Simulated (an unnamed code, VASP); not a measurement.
## CaF2 (Fluorite) in two plane-wave programs

Wanted: the spread between two codes on one cell, functional and k mesh. The cell is a member of a volume series, scaled by 0.985 from a relaxed one, so a pressure remains. Other levels of theory on this material are compared in a session of their own.

Main program and level: unnamed code; plane waves, with VASP 6.6.1 beside it; single point at PBE and single point at BLYP.

## Step 1: The starting structure

It takes space group Fm-3m (No. 225, cubic). The conventional cell has a = 5.490 Å, b = 5.490 Å, c = 5.490 Å, α = 90.00°, β = 90.00°, γ = 90.00°. Nearest to Ca lie 8 F at 2.38 Å. Nearest to F lie 4 Ca at 2.38 Å. Farther neighbours and most contacts between anions are not listed.

As a file:

```
Ca F
1.0
     0.00000    2.74499    2.74499
     2.74499    0.00000    2.74499
     2.74499    2.74499    0.00000
Ca F
1 2
Direct
  0.00000 0.00000 0.00000
  0.75000 0.75000 0.75000
  0.25000 0.25000 0.25000
```

## Step 2: VASP: single point, PBE, volume scaled by 0.985

With cell and atoms fixed, the geometry can't cause a difference; cores, projectors, grids and the points listed under the comparison can.

Lines of VASP's logs that name or quote its potential files are left out.

The input asks for a relaxation, which ended at its first step since no free force or stress exceeded the threshold; so it serves as a single point.

File INCAR:

```
SYSTEM = CaF2
PREC = Accurate
ENCUT = 520
EDIFF = 1E-06
NELM = 100
ISMEAR = 0
SIGMA = 0.03
LREAL = .FALSE.
ALGO = Normal
GGA = PE
NBANDS = 18
LORBIT = 11
LWAVE = .FALSE.
LCHARG = .FALSE.
KPAR = 8
IBRION = 2
NSW = 30
ISIF = 4
EDIFFG = -0.01
```

File POSCAR:

```
CaF2
1.0
    0.0000000000      2.7449895231      2.7449895231
    2.7449895231      0.0000000000      2.7449895231
    2.7449895231      2.7449895231      0.0000000000
Ca F
1 2
Direct
    0.0000000000      0.0000000000      0.0000000000
    0.7500000000      0.7500000000      0.7500000000
    0.2500000000      0.2500000000      0.2500000000
```

File KPOINTS:

```
Automatic mesh
0
Gamma
8 8 8
0 0 0
```

The projector-augmented-wave data sets are Ca_sv and F (PBE family, release 64).

Command:

```bash
$ mpirun -np 8 vasp_std
```

Numbers of over 12 decimals in the logs are rounded to 6 here.

What it wrote:

```text
[banner, memory and clock lines left out]
running    8 mpi-ranks, on    1 nodes
 distrk:  each k-point on    1 cores,    8 groups
 distr:  one band on    1 cores,    1 groups

 POSCAR found type information on POSCAR CaF
 POSCAR found :  2 types and       3 ions
|                                                                             |
|           W    W    AA    RRRRR   N    N  II  N    N   GGGG   !!!           |
|           W    W   A  A   R    R  NN   N  II  NN   N  G    G  !!!           |
|           W    W  A    A  R    R  N N  N  II  N N  N  G       !!!           |
|           W WW W  AAAAAA  RRRRR   N  N N  II  N  N N  G  GGG   !            |
|           WW  WW  A    A  R   R   N   NN  II  N   NN  G    G                |
|           W    W  A    A  R    R  N    N  II  N    N   GGGG   !!!           |
|                                                                             |
|     For optimal performance we recommend to set                             |
|       NCORE = 2 up to number-of-cores-per-socket                            |
|     NCORE specifies how many cores store one orbital (NPAR=cpu/NCORE).      |
|     This setting can greatly improve the performance of VASP for DFT.       |
|     The default, NCORE=1 might be grossly inefficient on modern             |
|     multi-core architectures or massively parallel machines. Do your        |
|     Unfortunately you need to use the default for GW and RPA                |
|     calculations (for HF NCORE is supported but not extensively tested      |
|     yet).                                                                   |
|                                                                             |

 LDA part: xc-table for (Slater+PW92), standard interpolation
 POSCAR, INCAR and KPOINTS ok, starting setup
 FFT: planning ... GRIDC
 FFT: planning ... GRID_SOFT
 FFT: planning ... GRID
 WAVECAR not read
 entering main loop
       N       E                     dE             d eps       ncg     rms          rms(c)
DAV:   1     0.211121871234E+03    0.21112E+03   -0.13753E+04  1052   0.135E+03
DAV:   2    -0.817040801831E+01   -0.21929E+03   -0.21254E+03  1280   0.358E+02
DAV:   3    -0.182654737893E+02   -0.10095E+02   -0.10062E+02  1140   0.817E+01
DAV:   4    -0.186415074970E+02   -0.37603E+00   -0.37572E+00  1706   0.122E+01
DAV:   5    -0.186445771775E+02   -0.30697E-02   -0.30693E-02  1158   0.127E+00    0.802E+00
DAV:   6    -0.173115381451E+02    0.13330E+01   -0.61245E+00  1088   0.169E+01    0.307E+00
DAV:   7    -0.173138544722E+02   -0.23163E-02   -0.15192E-01  1262   0.358E+00    0.170E+00
DAV:   8    -0.173330107549E+02   -0.19156E-01   -0.38895E-02  1216   0.215E+00    0.183E-01
DAV:   9    -0.173365749552E+02   -0.35642E-02   -0.77720E-03  1340   0.630E-01    0.138E-01
DAV:  10    -0.173373240307E+02   -0.74908E-03   -0.14066E-03  1134   0.301E-01    0.164E-02
DAV:  11    -0.173373442865E+02   -0.20256E-04   -0.53384E-05  1408   0.630E-02    0.100E-02
DAV:  12    -0.173373507287E+02   -0.64421E-05   -0.14651E-05  1314   0.350E-02    0.446E-03
DAV:  13    -0.173373505307E+02    0.19801E-06   -0.43553E-06  1304   0.173E-02
   1 F= -.17337351E+02 E0= -.17337351E+02  d E =-.173374E+02
 curvature:   0.00 expect dE= 0.000E+00 dE for cont linesearch  0.000E+00
 trial: gam= 0.00000 g(F)=  0.938E-48 g(S)=  0.283E-33 ort = 0.000E+00 (trialstep = 0.100E+01)
 search vector abs. value=  0.100E-09
 reached required accuracy - stopping structural energy minimisation
```

Parts of OUTCAR (step 2):

```text
ion  position               nearest neighbor table
   1  0.000  0.000  0.000-   2 2.38   2 2.38   2 2.38   2 2.38   3 2.38   3 2.38   3 2.38   3 2.38

  LATTYP: Found a face centered cubic cell.
 ALAT       =     5.4899790462

 Subroutine GETGRP returns: Found 48 space group operations
 (whereof 48 operations were pure point group operations)

The static configuration has the point symmetry O_h .

 Found     29 irreducible k-points:

   k-points           NKPTS =     29   k-points in BZ     NKDIM =     29   number of bands    NBANDS=     18

   dimension x,y,z NGX =    30 NGY =   30 NGZ =   30
   dimension x,y,z NGXF=    60 NGYF=   60 NGZF=   60

   ENCUT  =  520.0 eV  38.22 Ry    6.18 a.u.   7.22  7.22  7.22*2*pi/ulx,y,z

   NELECT =      24.0000    total number of electrons

 k-points in reciprocal lattice and weights: Automatic mesh
   0.00000000  0.00000000  0.00000000       0.002
   0.12500000  0.00000000  0.00000000       0.016
   0.25000000  0.00000000  0.00000000       0.016
   0.37500000  0.00000000  0.00000000       0.016
   0.50000000  0.00000000  0.00000000       0.008
   0.12500000  0.12500000  0.00000000       0.012
   0.25000000  0.12500000  0.00000000       0.047
   0.37500000  0.12500000  0.00000000       0.047
   0.50000000  0.12500000  0.00000000       0.047
[...]
-0.37500000  0.50000000  0.12500000       0.023
  -0.25000000  0.50000000  0.25000000       0.012

 average (electrostatic) potential at core
       1 -45.9936       2 -76.9079       3 -76.9079

 E-fermi :  -0.8293

 k-point     1 :       0.0000    0.0000    0.0000
  band No.  band energies     occupation
    ...
      8      -3.1117      2.00000
      9      -3.1117      2.00000
     10      -1.3034      2.00000
     11      -1.3034      2.00000
     12      -1.3034      2.00000
     13       6.1375      0.00000
     14       8.0547      0.00000
     15       8.0547      0.00000
     16      10.0566      0.00000
     17      10.0566      0.00000
    ...

 k-point     2 :       0.1250    0.0000    0.0000
  band No.  band energies     occupation
    ...
      8      -3.0433      2.00000
      9      -2.9889      2.00000
     10      -1.4810      2.00000
     11      -1.3733      2.00000
     12      -1.3733      2.00000
     13       6.5348      0.00000
     14       8.0858      0.00000
     15       8.0858      0.00000
     16       9.9104      0.00000
     17      10.0183      0.00000
    ...

 k-point     3 :       0.2500    0.0000    0.0000
  band No.  band energies     occupation
    ...
      8      -2.8632      2.00000
      9      -2.6978      2.00000
     10      -1.8537      2.00000
     11      -1.5518      2.00000
     12      -1.5518      2.00000
     13       7.4375      0.00000
     14       8.1603      0.00000
     15       8.1603      0.00000
     16       9.6778      0.00000
     17       9.9261      0.00000
    ...

  Total        0.3171444      0.3171444      0.3171444      0.0000000      0.0000000      0.0000000
  in kB       12.2833123     12.2833123     12.2833123      0.0000000      0.0000000      0.0000000
  external PRESSURE =      12.2833123 kB  Pullay stress =       0.0000000 kB

  energy-cutoff  :      520.00
  volume of cell :       41.37
      direct lattice vectors                 reciprocal lattice vectors
     0.000000000  2.744989523  2.744989523    -0.182150058  0.182150058  0.182150058
     2.744989523  0.000000000  2.744989523     0.182150058 -0.182150058  0.182150058
     2.744989523  2.744989523  0.000000000     0.182150058  0.182150058 -0.182150058

 POSITION                                       TOTAL-FORCE (eV/Angst)
 -----------------------------------------------------------------------------------
      0.00000      0.00000      0.00000         0.000000     -0.000000     -0.000000
      4.11748      4.11748      4.11748         0.000000      0.000000      0.000000
      1.37249      1.37249      1.37249        -0.000000     -0.000000     -0.000000
 -----------------------------------------------------------------------------------
    total drift:                                0.000000     -0.000000      0.000000

  FREE ENERGIE OF THE ION-ELECTRON SYSTEM (eV)
  ---------------------------------------------------
  free  energy   TOTEN  =       -17.3373505307 eV

  energy  without entropy=      -17.3373505307  energy(sigma->0) =      -17.33735053

 reached required accuracy - stopping structural energy minimisation

 total charge
# of ion       s       p       d       tot
------------------------------------------
    1        2.020   5.868   0.209   8.097
    2        1.733   4.388   0.000   6.121
    3        1.733   4.388   0.000   6.121
--------------------------------------------------
tot          5.486  14.643   0.209  20.339

[... 3 further parts left out ...]
```

## Step 3: unnamed code: single point, PBE, volume scaled by 0.985

The unnamed code runs on its default PAW (the set named soft_2) files.

The same cell, functional, mesh and smearing now go to the unnamed code, which takes its cutoff from its data sets.

File input.yaml:

```yaml
crystal:
  lattice:
    - [0.0, 2.74498952, 2.74498952]
    - [2.74498952, 0.0, 2.74498952]
    - [2.74498952, 2.74498952, 0.0]
  atoms:
    - { symbol: Ca, position: [0.0, 0.0, 0.0] }
    - { symbol: F, position: [0.75, 0.75, 0.75] }
    - { symbol: F, position: [0.25, 0.25, 0.25] }
hamiltonian:
  xc: pbe
  pseudopotentials: { kind: paw }
kpoints:
  mp_grid: { grid: [8, 8, 8] }
scf:
  occupations: { method: gaussian, width: 0.03 }
  n_extra_bands: 4
output:
  forces: true
  stress: true
  eigenvalues: true
```

Command:

```bash
$ dft run input.yaml --threads 2 --pin off --max-ram 4608MiB --backend cpu --events-out ev --progress --plain --runs-dir out
```

What it wrote:

```text
scf.n_extra_bands = 4 over 12 filled bands (N_el = 24.0): the run solves 16 bands
Engine: dft, aarch64-unknown-linux-gnu
Pseudopotentials: kind: paw
Pseudopotential: Ca, paw, valence charge 10, recommended cutoff 420 eV (normal), Ca.paw
Pseudopotential: F, paw, valence charge 7, recommended cutoff 420 eV (normal), F.paw
Functional definition: PBE
  parameter kappa = 0.804
  parameter beta = 0.066725
  exchange = pbe_x(kappa = kappa, mu = beta*pi^2/3)
  correlation = pbe_c(beta = beta)
Crystal: 3 atoms, lattice volume = 41.367 Å³
Basis set: ecut = 420 eV, 869 PW (Γ), exchange–correlation on 54×54×54 points (8 copies of the dense FFT grid, shifted against one another)
Bands: 16, of which v1, the nominal top of the filled ones, is band 12 counted from 1 (11 counted from 0)
Symmetry: 48 space group operations
Space group: Fm-3m (ITA 225), of the structure as read, at distance tolerance 3.5e-5 Å
k-points: 29 of 512
Non-local potential: Ca, projectors of the file, l = 0: 3, l = 1: 2, l = 2: 2
Non-local potential: F, projectors of the file, l = 0: 2, l = 1: 2, l = 2: 1
PAW form: soft (Blöchl's): semilocal exchange-correlation on the pseudo side does not see the compensation charge
PAW one-centre angular grid: Ca, 110 points (default); XC on 64 Gauss nodes
PAW one-centre angular grid: F, 110 points (default); XC on 64 Gauss nodes
Initial density: superposition of atomic densities (neutral atoms: chi_scale 0, normalization atom), corrected by the library's trained network
Initial wavefunctions: pseudopotential atomic-orbital guess
Functional: x = pbe(κ = 0.804, μ = 0.219515), c = pbe(β = 0.066725)
SCF iter   1: F=—  HF=-3439.809194 eV  |F-HF|=—  |Δ(HF+E_count)|=         —  Δρ=8.07e-4  dr2=1.64e-4  ethr=1.77e-3  ⟨swp⟩=7.0  Hψ=2873  notcnv=0
preconditioner: auto → none  [insulator: Δε(μ)=7.213 eV  Ē_g=18.345 eV  σ=0.030 eV  W_gap=1.00  n_scr=14 (ndim 8)  ℏωp=27.1 eV  f_vac=0.125  D(μ)=0.00/eV (n_scr^D=0)  ε∞_Penn≈3.2]
SCF iter   2: F=—  HF=-3439.809610 eV  |F-HF|=—  |Δ(HF+E_count)|=   4.17e-4  Δρ=1.09e-3  dr2=3.61e-4  ethr=6.85e-7  ⟨swp⟩=2.2  Hψ=1070  notcnv=0
SCF iter   3: F=—  HF=-3439.809549 eV  |F-HF|=—  |Δ(HF+E_count)|=   6.17e-5  Δρ=4.00e-4  dr2=5.42e-5  ethr=6.85e-7  ⟨swp⟩=2.0  Hψ=638  notcnv=0
SCF iter   4: F=—  HF=-3439.809290 eV  |F-HF|=—  |Δ(HF+E_count)|=   2.59e-4  Δρ=6.81e-5  dr2=1.06e-6  ethr=2.26e-7  ⟨swp⟩=2.0  Hψ=722  notcnv=0
SCF iter   5: F=—  HF=-3439.809294 eV  |F-HF|=—  |Δ(HF+E_count)|=   3.42e-6  Δρ=2.09e-5  dr2=1.13e-7  ethr=4.42e-9  ⟨swp⟩=2.0  Hψ=812  notcnv=0
SCF iter   6: F=-3439.809294 eV  HF=-3439.809294 eV  |F-HF|=1.06e-8  |Δ(HF+E_count)|=   3.25e-9  Δρ=6.84e-6  dr2=1.51e-8  ethr=4.17e-10  ⟨swp⟩=4.9  Hψ=1901  notcnv=0
SCF 1 converged in 6 iterations: F = -3439.809294 eV  dr2 = 1.51e-8
  greatest PAW one-centre occupation: 0.995 electrons in one spin orbital (limit 2), on the Ca atom at site 0 (counted from 0), in its partial waves of l = 0
SCF converged after 6 iterations
Free energy (F): -3439.809294 eV
Harris-Foulkes:  -3439.809294 eV  (|F-HF|=1.06e-8)
Internal energy: -3439.809294 eV  (E = F + TS)
E sigma→0 (E₀):  -3439.809294 eV
Fermi energy:    6.784878 eV
--- Per-component energies (eV) ---
  E_band       = -190.217891
  E_kinetic    = 693.475914
  E_local      = -1801.150939  (includes V_loc(G=0)·N_el)
  E_nonlocal   = 210.057091
  E_hartree    = 641.307177
  E_xc         = -298.922717
  E_vxc        = -378.433952  (∫ρ·V_xc dr)
  E_paw        = -1259.513942  (= ΣΔE_a)
  E_vpaw       = -196.780449  (= ΣTr[D̂ρ^β])
  E_aug_tail   = 0.004100  (compensation charges beyond the density's cutoff)
  E_ewald      = -1625.065979
  E_smearing   = -0.000000  (= −TS)
  E_closure    = 0.000000  (closes the sum)
  Σ components = -3439.809294   (vs F -3439.809294, Δ=0.00e0)
--- Forces (eV/Å), atoms counted from 1 ---
  atom   1  Ca    -0.00000000     0.00000000    -0.00000000
  atom   2  F     -0.00000000    -0.00000000     0.00000000
  atom   3  F     -0.00000000    -0.00000000     0.00000000
  max |Σ_I F_I| component: 1.85e-17 eV/Å
--- Stress (GPa, compression-positive) ---
        0.909969       0.000000       0.000000
       -0.000000       0.909969       0.000000
       -0.000000       0.000000       0.909969
  P = ⅓ Tr σ = 0.9100 GPa (9.100 kbar)
--- Band table (eV; the first three rows and the last of 29) ---
  k-point 0: bands = [... 8 lower, 1.1236, 2.9265, 2.9265, 2.9265, 10.3896, 12.2900, 12.2900, 14.2839]
  k-point 1: bands = [... 8 lower, 1.2462, 2.7501, 2.8573, 2.8573, 10.7857, 12.3210, 12.3210, 14.1390]
  k-point 2: bands = [... 8 lower, 1.5352, 2.3794, 2.6791, 2.6791, 11.6861, 12.3950, 12.3950, 13.9079]
  k-point 28: bands = [... 8 lower, 2.1561, 2.1561, 2.9097, 3.0920, 11.5792, 12.8510, 13.0213, 13.0213]
```

Wall time 0.66 s (2 threads of Arm Neoverse V2, shared host); peak memory 0.28 GiB; 1.1 s of CPU time.

In the SCF lines HF is the Harris–Foulkes energy and dr2 the Hartree energy of the density residual, in eV; the loop may stop once dr2 is under the threshold and the program's other checks hold. Hψ counts applications of the Hamiltonian.

The run ends at a pressure of 0.91 GPa.

## Step 4: Side by side

Known differences besides the potentials themselves: the cutoff is 420 eV in the unnamed code and 520 eV in VASP; VASP leaves aspherical gradient terms in its spheres out (LASPH is not set), the unnamed code keeps them. Total energies have different zeros and are not compared.

Compared:

```
                                        quantity  unnamed  VASP  difference
                                  pressure (GPa)    0.91   1.23       -0.32
pressure without the unnamed code's Pulay correction (GPa)    0.34   1.23       -0.89
                          gap on the k mesh (eV)   7.210  7.187      +0.022
```

A gap on the mesh is an upper bound, since the band edges may lie between its points. The unnamed code's pressure holds a Pulay correction of 0.57 GPa; VASP's holds none.

(Part 1 of 2 ends here.)

[Lines on the potential files, build, host, timing and source positions are cut from VASP's logs without a mark.]

[Logs are printed without paths, hosts, clocks, repeated set-up lines and the standing remarks that a program may print on its own settings, such as how far it seeks lower states.]

[Hosts, paths, dates, database ids (printed as entryN), source tags and the programs' standing remarks are cut or masked in the printed files.]
